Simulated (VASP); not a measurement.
# MgSe: G0W0 on PBE, by tags set

MgSe, Fm-3m (no. 225), 2 atoms in the cell. PBE, GW; PAW potentials Se_GW, Mg_GW (PBE set).

| Tags set | Quasiparticle gap on the mesh (eV) | Gap of the starting point on the mesh (eV) | Quasiparticle gap at the zone centre (eV) | Starting gap at the zone centre (eV) | Correction of the gap between the band edges on the mesh (eV) | Time (s) |
|---|---|---|---|---|---|---|
| defaults | 3.90 | 2.54 | 3.90 | 2.54 | 1.36 | 24 |
| LPEAD=True | 4.21 | 2.54 | 4.21 | 2.54 | 1.67 | 24 |
| LOPTICS=False | 7.20 | 2.54 | 7.20 | 2.54 | 4.66 | 20 |
| LNABLA=True | 3.90 | 2.54 | 3.90 | 2.54 | 1.36 | 21 |

Limits: row 3: the long-wave limit of the screening is missing, so the gap is far too large.

## Input of the first row

INCAR.step1:
```
PREC = Accurate ; ENCUT = 300
ISMEAR = 0 ; SIGMA = 0.05
LASPH = True ; LREAL = False
GGA = PE ; ALGO = Normal
EDIFF = 1E-8 ; NELM = 150
LWAVE = True ; LCHARG = False
KPAR = 4
```

INCAR.step2, as INCAR.step1 but for:
```
- ALGO = Normal
- NELM = 150
+ ALGO = Exact
+ NELM = 1
+ ISTART = 1
+ NBANDS = 188
+ LOPTICS = True
```

INCAR.step3:
```
PREC = Accurate ; ENCUT = 300
ISMEAR = 0 ; SIGMA = 0.05
LASPH = True ; LREAL = False
GGA = PE ; ALGO = EVGW0
NBANDS = 188 ; NBANDSGW = 8
ENCUTGW = 160 ; NOMEGA = 96
PRECFOCK = Fast ; ISTART = 1
LWAVE = False ; LCHARG = False
NELMGW = 1 ; OMEGAMAX = 30
KPAR = 4
```

KPOINTS:
```
k-points
0
Gamma
  3 3 3
```

POSCAR:
```
MgSe
1.0
    0.0000000000      2.7255000000      2.7255000000
    2.7255000000      0.0000000000      2.7255000000
    2.7255000000      2.7255000000      0.0000000000
Se Mg
1 1
Direct
    0.5000000000      0.5000000000      0.5000000000
    0.0000000000      0.0000000000      0.0000000000
```

Commands (each step's output is kept before the next begins):
```
cat potpaw_PBE.64/Se_GW/POTCAR potpaw_PBE.64/Mg_GW/POTCAR > POTCAR
cp INCAR.step1 INCAR
mpirun -np 4 vasp_std > vasp.out
cp INCAR.step2 INCAR
mpirun -np 4 vasp_std > vasp.out
cp INCAR.step3 INCAR
mpirun -np 4 vasp_std > vasp.out
```

Changes of the last row against the first:
```
(step 2)
+ LNABLA = True
```

VASP 6.6.1 took 24 s on 4 cores (Intel Xeon Platinum 8259CL @ 2.50GHz (Skylake/Cascade Lake)), a shared host.
